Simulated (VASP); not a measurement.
A run of VASP 6.6.1:

The input INCAR:

```
  ALGO = Normal
  DIPOL = 0.5 0.5 0.500
  EDIFF = 1E-6
  ENCUT = 520
  GGA = PE
  IDIPOL = 3
  ISIF = 2
  ISMEAR = 0
  LASPH = T
  LCHARG = T
  LDIPOL = T
  LELF = T
  LREAL = F
  LVACPOTAV = T
  LVHAR = T
  LWAVE = F
  NELM = 100
  PREC = Accurate
  SIGMA = 0.05
```

KPOINTS

```
k-points
0
Gamma
  8 5 1
```

POSCAR

```
LiSn
1.0
    3.1800000000      0.0000000000      0.0000000000
    0.0000000000      5.1700000000      0.0000000000
    0.0000000000      0.0000000000     27.5890128000
Sn Li
6 6
Direct
    0.0000000000      0.9866034043      0.2718473493
    0.0000000000      0.6251566731      0.3641948508
    0.0000000000      0.2637099420      0.4565423523
    0.0000000000      0.6117600774      0.5434576477
    0.0000000000      0.2503133462      0.6358051492
    0.0000000000      0.8888666151      0.7281526507
    0.5000000000      0.4881040309      0.2729337905
    0.5000000000      0.1251566731      0.3641948508
    0.5000000000      0.7622093153      0.4554559111
    0.5000000000      0.1132607041      0.5445440889
    0.5000000000      0.7503133462      0.6358051492
    0.5000000000      0.3873659884      0.7270662095
```

Potentials or basis: VASP PAW PBE potentials, release 64 (Sn_d, Li_sv).

Launch:

```sh
$ cat potpaw_PBE.64/Sn_d/POTCAR potpaw_PBE.64/Li_sv/POTCAR > POTCAR
$ mpirun -np 1 vasp_std > vasp.out
```

Hardware: 1 thread of Intel(R) Xeon(R) Platinum 8488C (Sapphire Rapids), with other jobs on the host.

Question: Estimate the wall time of this run.

Answer: Run time: 13 min on 1 thread of Intel(R) Xeon(R) Platinum 8488C (Sapphire Rapids), with other jobs on the host, peak memory 0.6 GiB. Counts: scf iterations 23, k points 15.
